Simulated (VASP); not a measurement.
# Native point defects of ZrB2, part 2 of 8

Wanted: a map of the native defects of ZrB2, all in one supercell and at one level. The start is a cell from a database of measured crystal structures.

VASP 6.6.1, plane waves and PAW; the level of theory is named at each step.

Still holding for the runs below: The k-mesh is coarse for a metal.

So far. Step 2 (The host at zero pressure): The run ended after 3 ionic steps, 0.000 eV below its first step, once forces and stress met EDIFFG = -0.02.

### 3. The perfect supercell

Level of this step: PBE; plane waves and PAW (Zr_sv, B) (VASP).

System of this step: ZrB2. The cell holds 54 atoms: 18 Zr and 36 B. Its edges and angles: a = 9.524 Å, b = 9.524 Å, c = 7.077 Å, α = 90.0°, β = 90.0°, γ = 120.0°. It derives from ZrB2.

The same cell, mesh and cutoff without the defect give the energy to subtract and, in a gapped host, the band edges to count from, so that most errors cancel.

The input, INCAR:

```
SYSTEM = ZrB2
PREC = Normal
ENCUT = 320
EDIFF = 1E-05
NELM = 120
ISMEAR = 1
SIGMA = 0.2
LREAL = Auto
ALGO = Fast
GGA = PE
NBANDS = 200
LASPH = .TRUE.
LORBIT = 11
LWAVE = .FALSE.
LCHARG = .FALSE.
KPAR = 4
NCORE = 2
```

The input, POSCAR:

```
ZrB2
1.0
    9.5242072161      0.0000000000      0.0000000000
   -4.7621036082      8.2482054000      0.0000000000
    0.0000000000      0.0000000000      7.0767205454
Zr B
18 36
Direct
    0.0000000000      0.0000000000      0.0000000000
    0.0000000000      0.0000000000      0.5000000000
    0.0000000000      0.3333333333      0.0000000000
    0.0000000000      0.3333333333      0.5000000000
    0.0000000000      0.6666666667      0.0000000000
    0.0000000000      0.6666666667      0.5000000000
    0.3333333333      0.0000000000      0.0000000000
    0.3333333333      0.0000000000      0.5000000000
    0.3333333333      0.3333333333      0.0000000000
    0.3333333333      0.3333333333      0.5000000000
    0.3333333333      0.6666666667      0.0000000000
    0.3333333333      0.6666666667      0.5000000000
    0.6666666667      0.0000000000      0.0000000000
    0.6666666667      0.0000000000      0.5000000000
    0.6666666667      0.3333333333      0.0000000000
    0.6666666667      0.3333333333      0.5000000000
    0.6666666667      0.6666666667      0.0000000000
    0.6666666667      0.6666666667      0.5000000000
    0.2222222222      0.1111111111      0.2500000000
    0.2222222222      0.1111111111      0.7500000000
    0.2222222222      0.4444444444      0.2500000000
    0.2222222222      0.4444444444      0.7500000000
    0.2222222222      0.7777777778      0.2500000000
    0.2222222222      0.7777777778      0.7500000000
    0.5555555556      0.1111111111      0.2500000000
    0.5555555556      0.1111111111      0.7500000000
    0.5555555556      0.4444444444      0.2500000000
    0.5555555556      0.4444444444      0.7500000000
    0.5555555556      0.7777777778      0.2500000000
    0.5555555556      0.7777777778      0.7500000000
    0.8888888889      0.1111111111      0.2500000000
    0.8888888889      0.1111111111      0.7500000000
    0.8888888889      0.4444444444      0.2500000000
    0.8888888889      0.4444444444      0.7500000000
    0.8888888889      0.7777777778      0.2500000000
    0.8888888889      0.7777777778      0.7500000000
    0.1111111111      0.2222222222      0.2500000000
    0.1111111111      0.2222222222      0.7500000000
    0.1111111111      0.5555555556      0.2500000000
    0.1111111111      0.5555555556      0.7500000000
    0.1111111111      0.8888888889      0.2500000000
    0.1111111111      0.8888888889      0.7500000000
    0.4444444444      0.2222222222      0.2500000000
    0.4444444444      0.2222222222      0.7500000000
    0.4444444444      0.5555555556      0.2500000000
    0.4444444444      0.5555555556      0.7500000000
    0.4444444444      0.8888888889      0.2500000000
    0.4444444444      0.8888888889      0.7500000000
    0.7777777778      0.2222222222      0.2500000000
    0.7777777778      0.2222222222      0.7500000000
    0.7777777778      0.5555555556      0.2500000000
    0.7777777778      0.5555555556      0.7500000000
    0.7777777778      0.8888888889      0.2500000000
    0.7777777778      0.8888888889      0.7500000000
```

The input, KPOINTS:

```
Automatic mesh
0
Gamma
3 3 3
0 0 0
```

PAW data sets: Zr_sv and B (PBE family, release 64).

On the command line:

```sh
$ mpirun -np 8 vasp_std
```

Log:

```text
[banner, memory and clock lines left out]
running    8 mpi-ranks, on    1 nodes
 distrk:  each k-point on    2 cores,    4 groups
 distr:  one band on    2 cores,    1 groups

 POSCAR found type information on POSCAR ZrB
 POSCAR found :  2 types and      54 ions
 LDA part: xc-table for (Slater+PW92), standard interpolation
 POSCAR, INCAR and KPOINTS ok, starting setup
 FFT: planning ... GRIDC
 FFT: planning ... GRID_SOFT
 FFT: planning ... GRID
 WAVECAR not read
 entering main loop
       N       E                     dE             d eps       ncg     rms          rms(c)
DAV:   1     0.206537373474E+04    0.20654E+04   -0.12518E+05  2400   0.113E+03
DAV:   2    -0.278277210046E+03   -0.23437E+04   -0.22588E+04  2784   0.364E+02
DAV:   3    -0.480986252774E+03   -0.20271E+03   -0.20072E+03  3504   0.887E+01
DAV:   4    -0.496747212393E+03   -0.15761E+02   -0.15732E+02  3528   0.203E+01
DAV:   5    -0.497508362538E+03   -0.76115E+00   -0.76100E+00  3280   0.388E+00    0.904E+01
RMM:   6    -0.447511959873E+03    0.49996E+02   -0.13871E+02  2823   0.186E+01    0.410E+01
RMM:   7    -0.451013164066E+03   -0.35012E+01   -0.10252E+02  3115   0.130E+01    0.749E+00
RMM:   8    -0.450931029116E+03    0.82135E-01   -0.36675E+01  2660   0.111E+01    0.127E+01
RMM:   9    -0.449002467714E+03    0.19286E+01   -0.50240E+00  2940   0.483E+00    0.135E+00
RMM:  10    -0.449198129988E+03   -0.19566E+00   -0.27415E+00  3633   0.189E+00    0.145E+00
RMM:  11    -0.449350558958E+03   -0.15243E+00   -0.11277E+00  3704   0.130E+00    0.317E+00
RMM:  12    -0.449278321440E+03    0.72238E-01   -0.29291E-01  3232   0.110E+00    0.130E+00
RMM:  13    -0.449286966709E+03   -0.86453E-02   -0.11397E-01  3916   0.480E-01    0.120E+00
RMM:  14    -0.449284678540E+03    0.22882E-02   -0.32628E-02  4015   0.258E-01    0.947E-01
RMM:  15    -0.449279633162E+03    0.50454E-02   -0.30363E-02  3624   0.369E-01    0.230E-01
RMM:  16    -0.449280262933E+03   -0.62977E-03   -0.10189E-02  3827   0.160E-01    0.595E-02
RMM:  17    -0.449280595311E+03   -0.33238E-03   -0.39545E-03  4061   0.731E-02    0.282E-02
RMM:  18    -0.449280777020E+03   -0.18171E-03   -0.22385E-03  3796   0.451E-02    0.285E-02
RMM:  19    -0.449280907215E+03   -0.13020E-03   -0.14288E-03  3494   0.333E-02    0.151E-02
WARNING in EDDRMM: call to ZHEGV failed, returncode =   8  4    183
RMM:  20    -0.449281000659E+03   -0.93444E-04   -0.10571E-03  2818   0.230E-02    0.863E-03
RMM:  21    -0.449281067467E+03   -0.66807E-04   -0.77240E-04  2590   0.184E-02    0.583E-03
RMM:  22    -0.449281120174E+03   -0.52707E-04   -0.61021E-04  2478   0.155E-02    0.759E-03
RMM:  23    -0.449281159923E+03   -0.39749E-04   -0.47900E-04  2240   0.137E-02    0.618E-03
RMM:  24    -0.449281192560E+03   -0.32637E-04   -0.37905E-04  2155   0.123E-02    0.333E-03
RMM:  25    -0.449281218652E+03   -0.26092E-04   -0.30969E-04  2034   0.110E-02    0.399E-03
RMM:  26    -0.449281238991E+03   -0.20339E-04   -0.24117E-04  1730   0.997E-03    0.403E-03
RMM:  27    -0.449281255719E+03   -0.16728E-04   -0.20154E-04  1809   0.956E-03    0.454E-03
RMM:  28    -0.449281269374E+03   -0.13655E-04   -0.16509E-04  1705   0.897E-03    0.455E-03
RMM:  29    -0.449281280345E+03   -0.10971E-04   -0.13443E-04  1582   0.850E-03    0.488E-03
RMM:  30    -0.449281289137E+03   -0.87919E-05   -0.11045E-04  1632   0.832E-03    0.497E-03
RMM:  31    -0.449281296912E+03   -0.77755E-05   -0.97192E-05  1587   0.803E-03
   1 F= -.44928130E+03 E0= -.44927382E+03  d E =-.224270E-01
```

Elapsed: 51 s, on 8 MPI ranks of Intel Xeon 6975P-C (Granite Rapids), shared host; peak memory 2 GiB.

From OUTCAR (step 3):

```text
  LATTYP: Found a hexagonal cell.
 ALAT       =     9.5242072161
 C/A-ratio  =     0.7430246303

The static configuration has the point symmetry D_6h.

 Found      6 irreducible k-points:

   k-points           NKPTS =      6   k-points in BZ     NKDIM =      6   number of bands    NBANDS=    200

   dimension x,y,z NGX =    42 NGY =   42 NGZ =   32
   dimension x,y,z NGXF=    84 NGYF=   84 NGZF=   64

   ENCUT  =  320.0 eV  23.52 Ry    4.85 a.u.  13.89 13.89 10.32*2*pi/ulx,y,z

   NELECT =     324.0000    total number of electrons

 E-fermi :  10.5243

 k-point     1 :       0.0000    0.0000    0.0000
  band No.  band energies     occupation
    ...
    157       8.3934      2.00000
    158       8.3934      2.00000
    159       8.3934      2.00000
    160       9.5173      2.00000
    161       9.5175      2.00000
    162      10.8058     -0.06300
    163      10.8059     -0.06297
    164      11.2587     -0.00000
    165      11.2588     -0.00000
    166      12.0369     -0.00000
    ...

 k-point     2 :       0.3333   -0.0000    0.0000
  band No.  band energies     occupation
    ...
    158       9.1698      2.00000
    159       9.1699      2.00000
    160       9.3658      2.00000
    161       9.3658      2.00000
    162      10.4316      1.69874
    163      10.6157      0.30879
    164      10.6158      0.30852
    165      11.1290     -0.00016
    166      11.1290     -0.00016
    167      11.6023     -0.00000
    ...

  Total       -5.5669761     -5.5669761     -3.4929834      0.0000000      0.0000000      0.0000000
  in kB      -16.0438867    -16.0438867    -10.0666913      0.0000000      0.0000000      0.0000000
  external PRESSURE =     -14.0514882 kB  Pullay stress =       0.0000000 kB

  energy-cutoff  :      320.00
  volume of cell :      555.93
      direct lattice vectors                 reciprocal lattice vectors
     9.524207216  0.000000000  0.000000000     0.104995616  0.060619247  0.000000000
    -4.762103608  8.248205400  0.000000000     0.000000000  0.121238494  0.000000000
     0.000000000  0.000000000  7.076720545     0.000000000  0.000000000  0.141308392

 POSITION                                       TOTAL-FORCE (eV/Angst)
 -----------------------------------------------------------------------------------
      0.00000      0.00000      0.00000         0.000000      0.000000      0.000000
      0.00000      0.00000      3.53836         0.000000      0.000000      0.000000
     -1.58737      2.74940      0.00000        -0.000000      0.000000      0.000000
     -1.58737      2.74940      3.53836        -0.000000      0.000000      0.000000
     -3.17474      5.49880      0.00000         0.000000      0.000000     -0.000000
     -3.17474      5.49880      3.53836         0.000000      0.000000      0.000000
      3.17474      0.00000      0.00000         0.000000      0.000000      0.000000
      3.17474      0.00000      3.53836         0.000000      0.000000      0.000000
      1.58737      2.74940      0.00000         0.000000      0.000000     -0.000000
      1.58737      2.74940      3.53836         0.000000      0.000000      0.000000
     -0.00000      5.49880      0.00000         0.000000      0.000000     -0.000000
     -0.00000      5.49880      3.53836        -0.000000      0.000000      0.000000
      6.34947      0.00000      0.00000         0.000000      0.000000     -0.000000
      6.34947      0.00000      3.53836         0.000000      0.000000     -0.000000
      4.76210      2.74940      0.00000        -0.000000      0.000000     -0.000000
      4.76210      2.74940      3.53836         0.000000      0.000000     -0.000000
      3.17474      5.49880      0.00000         0.000000      0.000000     -0.000000
      3.17474      5.49880      3.53836         0.000000      0.000000      0.000000
      1.58737      0.91647      1.76918        -0.000000      0.000000     -0.000000
      1.58737      0.91647      5.30754         0.000000      0.000000      0.000000
     -0.00000      3.66587      1.76918         0.000000      0.000000      0.000000
     -0.00000      3.66587      5.30754         0.000000      0.000000      0.000000
     -1.58737      6.41527      1.76918        -0.000000      0.000000     -0.000000
     -1.58737      6.41527      5.30754        -0.000000      0.000000      0.000000
      4.76210      0.91647      1.76918         0.000000      0.000000     -0.000000
      4.76210      0.91647      5.30754         0.000000      0.000000      0.000000
      3.17474      3.66587      1.76918         0.000000      0.000000      0.000000
      3.17474      3.66587      5.30754         0.000000      0.000000      0.000000
      1.58737      6.41527      1.76918        -0.000000      0.000000     -0.000000
      1.58737      6.41527      5.30754         0.000000      0.000000      0.000000
      7.93684      0.91647      1.76918         0.000000      0.000000     -0.000000
      7.93684      0.91647      5.30754        -0.000000      0.000000     -0.000000
      6.34947      3.66587      1.76918         0.000000      0.000000      0.000000
      6.34947      3.66587      5.30754         0.000000      0.000000      0.000000
      4.76210      6.41527      1.76918         0.000000      0.000000     -0.000000
      4.76210      6.41527      5.30754         0.000000      0.000000      0.000000
     -0.00000      1.83293      1.76918        -0.000000     -0.000000      0.000000
     -0.00000      1.83293      5.30754        -0.000000     -0.000000      0.000000
[...]
-----------------------------------------------------------------------------------
    total drift:                               -0.000000      0.000000      0.000000

  FREE ENERGIE OF THE ION-ELECTRON SYSTEM (eV)
  ---------------------------------------------------
  free  energy   TOTEN  =      -449.2812969121 eV

  energy  without entropy=     -449.2588698646  energy(sigma->0) =     -449.27382123

 total charge
# of ion       s       p       d       tot
------------------------------------------
    1        2.165   6.027   1.766   9.958
    2        2.165   6.027   1.766   9.958
    3        2.165   6.027   1.766   9.958
    4        2.165   6.027   1.766   9.958
    5        2.165   6.027   1.766   9.958
    6        2.165   6.027   1.766   9.958
    7        2.165   6.027   1.766   9.958
    8        2.165   6.027   1.766   9.958
    9        2.165   6.027   1.766   9.958
   10        2.165   6.027   1.766   9.958
   11        2.165   6.027   1.766   9.958
   12        2.165   6.027   1.766   9.958
   13        2.165   6.027   1.766   9.958
   14        2.165   6.027   1.766   9.958
   15        2.165   6.027   1.766   9.958
   16        2.165   6.027   1.766   9.958
   17        2.165   6.027   1.766   9.958
   18        2.165   6.027   1.766   9.958
   19        0.667   1.242   0.000   1.909
   20        0.667   1.242   0.000   1.909
   21        0.667   1.242   0.000   1.909
   22        0.667   1.242   0.000   1.909
   23        0.667   1.242   0.000   1.909
   24        0.667   1.242   0.000   1.909
   25        0.667   1.242   0.000   1.909
   26        0.667   1.242   0.000   1.909
   27        0.667   1.242   0.000   1.909
   28        0.667   1.242   0.000   1.909
   29        0.667   1.242   0.000   1.909
   30        0.667   1.242   0.000   1.909
   31        0.667   1.242   0.000   1.909
   32        0.667   1.242   0.000   1.909
   33        0.667   1.242   0.000   1.909
   34        0.667   1.242   0.000   1.909
   35        0.667   1.242   0.000   1.909
   36        0.667   1.242   0.000   1.909
   37        0.667   1.242   0.000   1.909
[...]
--------------------------------------------------
tot         62.967 153.213  31.788 247.968

[... 1 part as in an earlier step ...]

[... 7 further parts left out ...]
```

Numbers from this step:

| Item | Value |
| --- | --- |
| electronic cycles | 31 |
| electrons | 324 |
| free energy (TOTEN) | -449.2813 eV |
| energy at zero smearing | -449.2738 eV |
| Fermi energy | 10.52 eV |

At this cutoff and mesh the cell shows a pressure of -1.4 GPa, where the relaxation had removed it: an error of the smaller basis, which host and defect cells share.

The host is treated as a metal, as its relaxation found a gap under 0.3 eV or none, and only the neutral defect is run.

(Part 2 of 8 ends here.)

[Lines on the potential files, build, host, timing and source positions are cut from VASP's logs without a mark.]

[Logs are printed without paths, hosts, clocks, repeated set-up lines and the standing remarks that a program may print on its own settings, such as how far it seeks lower states.]

[Hosts, paths, dates, database ids (printed as entryN), source tags and the programs' standing remarks are cut or masked in the printed files.]

[Runs that stopped without an error message from VASP are left out.]

[In band tables of VASP the shares of atoms and orbitals are scaled to a sum of 1 inside the atoms' spheres.]
